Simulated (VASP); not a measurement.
# HoTl (Pm-3m) in VASP: single point with LDA

Aim: the single point of HoTl with LDA.

Program: VASP 6.6.1. These are calculated values, not measurements. Logs are shortened: lines on timing, memory, paths and dates and some standing lists are left out, and cuts for length are marked.

## Step 1: The cell of the first run

It takes space group Pm-3m (No. 221, cubic). Conventional cell: a = 3.735 Å, b = 3.735 Å, c = 3.735 Å, α = 90.00°, β = 90.00°, γ = 90.00°. Within 4.3 Å of Ho (site symmetry m-3m) lie 8 Tl at 3.23 Å and 6 Ho at 3.73 Å. Within 4.3 Å of Tl (site symmetry m-3m) lie 8 Ho at 3.23 Å and 6 Tl at 3.73 to 3.74 Å.

## Step 2: Single point, LDA

File INCAR:

```
SYSTEM = HoTl
ALGO = Normal
EDIFF = 1E-6
ENCUT = 600
GGA = CA
GGA_COMPAT = .False.
ISIF = 2
ISMEAR = -1
LASPH = .True.
LCHARG = .True.
LELF = .True.
LMAXMIX = 6
LREAL = .False.
LVHAR = .True.
LWAVE = .False.
NBANDS = 42
NELM = 200
PREC = Accurate
SIGMA = 0.05
```

File KPOINTS:

```
k-points
0
Gamma
  7 9 7
  0 0 0
```

File POSCAR:

```
HoTl
1.0
    0.0000000000      3.7350000000      3.7350000000
    3.7350000000      0.0000000000      0.0000000000
    0.0000000000      3.7350000000     -3.7350000000
Ho Tl
2 2
Direct
    0.0000000000      0.0000000000      0.0000000000
    0.5000000000      0.0000000000      0.5000000000
    0.5000000000      0.5000000000      0.0000000000
    0.0000000000      0.5000000000      0.5000000000
```

Potentials or basis: VASP PAW PBE potentials, release 64 (Ho, Tl_d).

Run with:

```
> cat potpaw_PBE.64/Ho/POTCAR potpaw_PBE.64/Tl_d/POTCAR > POTCAR
> mpirun -np 1 vasp_std > vasp.out
```

OUTCAR:

```text
SYSTEM = HoTl
   EDIFF = 1E-6
   ENCUT = 600
   GGA = CA
   ISIF = 2
   ISMEAR = -1
   LASPH = .True.
   LREAL = .False.
   NELM = 200
   PREC = Accurate

 ion  position               nearest neighbor table
   1  0.000  0.000  0.000-   3 3.23   4 3.23   4 3.23   3 3.23   4 3.23   4 3.23   3 3.23   3 3.23
                             2 3.73   2 3.73   2 3.73   2 3.73
   2  0.500  0.000  0.500-   3 3.23   4 3.23   3 3.23   3 3.23   4 3.23   3 3.23   4 3.23   4 3.23
                             1 3.73   1 3.73   1 3.73   1 3.73
   3  0.500  0.500  0.000-   1 3.23   2 3.23   2 3.23   1 3.23   2 3.23   2 3.23   1 3.23   1 3.23
                             4 3.73   4 3.73   4 3.73   4 3.73
   4  0.000  0.500  0.500-   1 3.23   2 3.23   1 3.23   1 3.23   2 3.23   1 3.23   2 3.23   2 3.23
                             3 3.73   3 3.73   3 3.73   3 3.73

  LATTYP: Found a simple tetragonal cell.
 ALAT       =     5.2820876555
 C/A-ratio  =     0.7071067812

  Lattice vectors:

 A1 = (   0.0000000000,  -3.7350000000,  -3.7350000000)
 A2 = (   0.0000000000,   3.7350000000,  -3.7350000000)
 A3 = (   3.7350000000,   0.0000000000,   0.0000000000)

Analysis of symmetry for initial positions (statically):
=====================================================================
 Subroutine PRICEL returns following result:

  LATTYP: Found a simple cubic cell.
 ALAT       =     3.7350000000

  Lattice vectors:

 A1 = (   0.0000000000,   0.0000000000,   3.7350000000)
 A2 = (   3.7350000000,   0.0000000000,   0.0000000000)
 A3 = (   0.0000000000,   3.7350000000,   0.0000000000)

   2 primitive cells build up your supercell.

 Routine SETGRP: Setting up the symmetry group for a
 simple tetragonal supercell.

 Subroutine GETGRP returns: Found 16 space group operations
 (whereof 16 operations were pure point group operations)
 out of a pool of 16 trial point group operations.

The static configuration has the point symmetry D_4h.

Analysis of symmetry for dynamics (positions and initial velocities):
=====================================================================
 Subroutine PRICEL returns following result:

  LATTYP: Found a simple cubic cell.
 ALAT       =     3.7350000000

  Lattice vectors:

 A1 = (   0.0000000000,   0.0000000000,   3.7350000000)
 A2 = (   3.7350000000,   0.0000000000,   0.0000000000)
 A3 = (   0.0000000000,   3.7350000000,   0.0000000000)

   2 primitive cells build up your supercell.

 Routine SETGRP: Setting up the symmetry group for a
 simple tetragonal supercell.

 Subroutine GETGRP returns: Found 16 space group operations
 (whereof 16 operations were pure point group operations)
 out of a pool of 16 trial point group operations.

The dynamic configuration has the point symmetry D_4h.

 Subroutine INISYM returns: Found 16 space group operations
 (whereof 16 operations are pure point group operations),
 and found     2 'primitive' translations

----------------------------------------------------------------------------------------

                                     Primitive cell

  volume of cell :      52.1041

  direct lattice vectors                    reciprocal lattice vectors
     0.000000000  0.000000000  3.735000000     0.000000000  0.000000000  0.267737617
     3.735000000  0.000000000  0.000000000     0.267737617  0.000000000  0.000000000
     0.000000000  3.735000000  0.000000000     0.000000000  0.267737617  0.000000000

  length of vectors
     3.735000000  3.735000000  3.735000000     0.267737617  0.267737617  0.267737617

  position of ions in fractional coordinates (direct lattice)
     0.000000000  0.000000000  0.000000000
     0.500000000  0.500000000  0.500000000

  ion indices of the primitive-cell ions
   primitive index   ion index
                 1           1
                 2           3

----------------------------------------------------------------------------------------

 KPOINTS: k-points

Automatic generation of k-mesh.
 Grid dimensions read from file:
 generate k-points for:    7    9    7

 Generating k-lattice:

  Cartesian coordinates                     Fractional coordinates (reciprocal lattice)
     0.000000000  0.019124116  0.019124116     0.142857143  0.000000000  0.000000000
     0.029748624  0.000000000  0.000000000     0.000000000  0.111111111  0.000000000
     0.000000000  0.019124116 -0.019124116     0.000000000  0.000000000  0.142857143

  Length of vectors
     0.027045584  0.029748624  0.027045584

  Shift w.r.t. Gamma in fractional coordinates (k-lattice)
     0.000000000  0.000000000  0.000000000

 Subroutine IBZKPT returns following result:
 ===========================================

 Found     50 irreducible k-points:

 Following reciprocal coordinates:
            Coordinates               Weight
  0.000000  0.000000  0.000000      1.000000
  0.142857  0.000000  0.000000      4.000000
  0.285714  0.000000  0.000000      4.000000
  0.428571  0.000000  0.000000      4.000000
  0.000000  0.111111  0.000000      2.000000
  0.142857  0.111111  0.000000      8.000000
[... 16 lines left out ...]
  0.428571  0.000000  0.142857      8.000000
  0.142857  0.111111  0.142857      8.000000
 [... further k-points ...]
   k-points           NKPTS =     50   k-points in BZ     NKDIM =     50   number of bands    NBANDS=     42
   number of dos      NEDOS =    301   number of ions     NIONS =      4
   total plane-waves  NPLWV =  52920
   dimension x,y,z NGX =    42 NGY =   30 NGZ =   42
   dimension x,y,z NGXF=    84 NGYF=   60 NGZF=   84
   ions per type =               2   2
   NGX,Y,Z   is equivalent  to a cutoff of  13.22, 13.35, 13.22 a.u.
   NGXF,Y,Z  is equivalent  to a cutoff of  26.44, 26.71, 26.44 a.u.
 SYSTEM =  HoTl
   PREC   = accura    normal or accurate (medium, high low for compatibility)
   ISTART =      0    job   : 0-new  1-cont  2-samecut
   ICHARG =      2    charge: 1-file 2-atom 10-const
   ISPIN  =      1    spin polarized calculation?
   LNONCOLLINEAR =      F non collinear calculations
   LSORBIT =      F    spin-orbit coupling
   LASPH  =      T    aspherical Exc in radial PAW
   ENCUT  =  600.0 eV  44.10 Ry    6.64 a.u.  10.55  7.46 10.55*2*pi/ulx,y,z
   NELM   =    200;   NELMIN=  2; NELMDL= -5     # of ELM steps
   EDIFF  = 0.1E-05   stopping-criterion for ELM
   LREAL  =      F    real-space projection
   EDIFFG = 0.1E-04   stopping-criterion for IOM
   NSW    =      0    number of steps for IOM
   IBRION =     -1    ionic relax: 0-MD 1-quasi-New 2-CG
   NFREE  =      0    steps in history (QN), initial steepest desc. (CG)
   ISIF   =      2    stress and relaxation
   ISYM   =      2    0-nonsym 1-usesym 2-fastsym
   POTIM  = 0.5000    time-step for ionic-motion
   TEBEG  =    0.0;   TEEND  =   0.0 temperature during run
   PSTRESS=    0.0 pullay stress
   NELECT =      68.0000    total number of electrons
   NUPDOWN=      -1.0000    fix difference up-down
   EMIN   =  10.00;   EMAX   =-10.00  energy-range for DOS
   EFERMI =   0.00;   METHOD = LEGACY
   ISMEAR =    -1;   SIGMA  =   0.05  broadening in eV -4-tet -1-fermi 0-gaus
   EFERMI_NEDOS =   21; number of points for ismear=-14 and -15
   IALGO  =     38    algorithm
   IMIX   =      4    mixing-type and parameters
     AMIX     =   0.40;   BMIX     =  1.00
     AMIX_MAG =   1.60;   BMIX_MAG =  1.00
  volume/ion in A,a.u.               =      26.05       175.81
  Fermi-wavevector in a.u.,A,eV,Ry     =   1.419964  2.683342 27.433379  2.016296
  Thomas-Fermi vector in A             =   2.540929
   LORBIT       =      0    0 simple, 1 ext, 2 COOP (PROOUT), +10 PAW based schemes
   GGA     = CA    functional components
   LHFCALC =     F    Hartree Fock is set to
   AEXX    =    0.0000 exact exchange contribution
   IVDW    =     0    specifies the selected vdW correction
   LEPSILON=     F    determine dielectric tensor
   LRPA    =     F    only Hartree local field effects (RPA)
 non-spin polarized calculation
  energy-cutoff  :      600.00
  volume of cell :      104.21
 maximum number of plane-waves:      3497
 NGX is ok and might be reduce to    42
   NGX = 21   NGY = 15   NGZ = 21

 number of electron      67.9999995 magnetization

 Free energy of the ion-electron system (eV)
  ---------------------------------------------------
  ext. energy  EPLUGINS =         0.00000000
  ---------------------------------------------------
  free energy    TOTEN  =       -17.52353935 eV

  energy without entropy =      -16.94371941  energy(sigma->0) =      -17.23362938

 E-fermi :   5.1912     XC(G=0): -11.1300

 val. band max:        5.1905501306   @ k =   0.0000   0.0000   0.0000
 cond. band min:       5.1954341324   @ k =   0.1429   0.2222   0.1429
 fundamental gap:      0.0048840019
 Fermi energy:         5.1911795698

 k-point     1 :       0.0000    0.0000    0.0000
  band No.  band energies     occupation
      1     -41.1661      2.00000
      2     -41.1461      2.00000
      3     -16.8373      2.00000
      4     -16.8373      2.00000
      5     -16.6043      2.00000
      6     -16.6039      2.00000
[... 34 lines left out ...]
     41       8.8838      0.00000
     42       8.8881      0.00000

 k-point     2 :       0.1429    0.0000    0.0000
  band No.  band energies     occupation
      1     -41.1651      2.00000
      2     -41.1471      2.00000
      3     -16.8299      2.00000
      4     -16.8261      2.00000
      5     -16.6199      2.00000
      6     -16.6158      2.00000
[... 34 lines left out ...]
     41       8.4516      0.00000
     42       8.5103      0.00000

 k-point     3 :       0.2857    0.0000    0.0000
  band No.  band energies     occupation
      1     -41.1622      2.00000
      2     -41.1498      2.00000
      3     -16.8070      2.00000
      4     -16.7945      2.00000
      5     -16.6622      2.00000
      6     -16.6491      2.00000
[... 34 lines left out ...]
     41       7.8770      0.00000
     42       7.9431      0.00000

 k-point     4 :       0.4286    0.0000    0.0000
  band No.  band energies     occupation
      1     -41.1582      2.00000
      2     -41.1538      2.00000
      3     -16.7681      2.00000
      4     -16.7484      2.00000
      5     -16.7166      2.00000
      6     -16.6965      2.00000
[... 844 lines left out ...]
     41       7.6193      0.00000
     42       7.6588      0.00000

 k-point    23 :       0.4286    0.0000    0.1429
  band No.  band energies     occupation
      1     -41.1580      2.00000
      2     -41.1540      2.00000
      3     -16.8229      2.00000
      4     -16.7771      2.00000
      5     -16.6915      2.00000
      6     -16.6441      2.00000
[... 34 lines left out ...]
     41       7.3208      0.00000
     42       7.3364      0.00000

 k-point    24 :       0.1429    0.1111    0.1429
  band No.  band energies     occupation
      1     -41.1630      2.00000
      2     -41.1468      2.00000
      3     -16.8449      2.00000
      4     -16.7884      2.00000
      5     -16.6588      2.00000
      6     -16.6340      2.00000
[... 34 lines left out ...]
     41       7.9719      0.00000
     42       8.0703      0.00000

 [... further k-points ...]

------------------------ aborting loop because EDIFF is reached ----------------------------------------

  FORCE on cell =-STRESS in cart. coord.  units (eV):
  Direction    XX          YY          ZZ          XY          YZ          ZX
  --------------------------------------------------------------------------------------
  -------------------------------------------------------------------------------------
  Total       -0.6872763     -0.5893006     -0.5893006     -0.0000000      0.0000000     -0.0000000
  in kB      -10.5667180     -9.0603640     -9.0603640     -0.0000000      0.0000000     -0.0000000
  external PRESSURE =      -9.5624820 kB  Pullay stress =       0.0000000 kB

 VOLUME and BASIS-vectors are now :
 -----------------------------------------------------------------------------
  energy-cutoff  :      600.00
  volume of cell :      104.21
      direct lattice vectors                 reciprocal lattice vectors
     0.000000000  3.735000000  3.735000000     0.000000000  0.133868809  0.133868809
     3.735000000  0.000000000  0.000000000     0.267737617  0.000000000  0.000000000
     0.000000000  3.735000000 -3.735000000     0.000000000  0.133868809 -0.133868809

 POSITION                                       TOTAL-FORCE (eV/Angst)
 -----------------------------------------------------------------------------------
      0.00000      0.00000      0.00000         0.000000      0.000000      0.000000
      0.00000      3.73500      0.00000         0.000000      0.000000      0.000000
      1.86750      1.86750      1.86750        -0.000000      0.000000      0.000000
      1.86750      1.86750     -1.86750        -0.000000     -0.000000     -0.000000
 -----------------------------------------------------------------------------------
    total drift:                               -0.000000     -0.000000      0.000000

  FREE ENERGIE OF THE ION-ELECTRON SYSTEM (eV)
  ---------------------------------------------------
  free  energy   TOTEN  =       -17.5235393510 eV

  energy  without entropy=      -16.9437194128  energy(sigma->0) =      -17.23362938
```

Wall time 11 min (1 thread of Intel Xeon 8481C, shared host); peak memory 0.37 GiB.

Results:

| Quantity | Value |
| --- | --- |
| Free energy | -17.5235 eV |
| Pressure | -1.0 GPa |
| Band gap on the k mesh | zero (bands 34 and 35 overlap by 0.05 eV) |

Caveat: the PAW data sets were made with another functional, which shifts forces and pressure a little; spin-orbit coupling is left out, which moves the levels of the heavy elements; semilocal functionals describe open f shells poorly, which spoils levels, moments and volumes. Spin polarisation is off, so any magnetic state and its effect on volume and gap are missing.
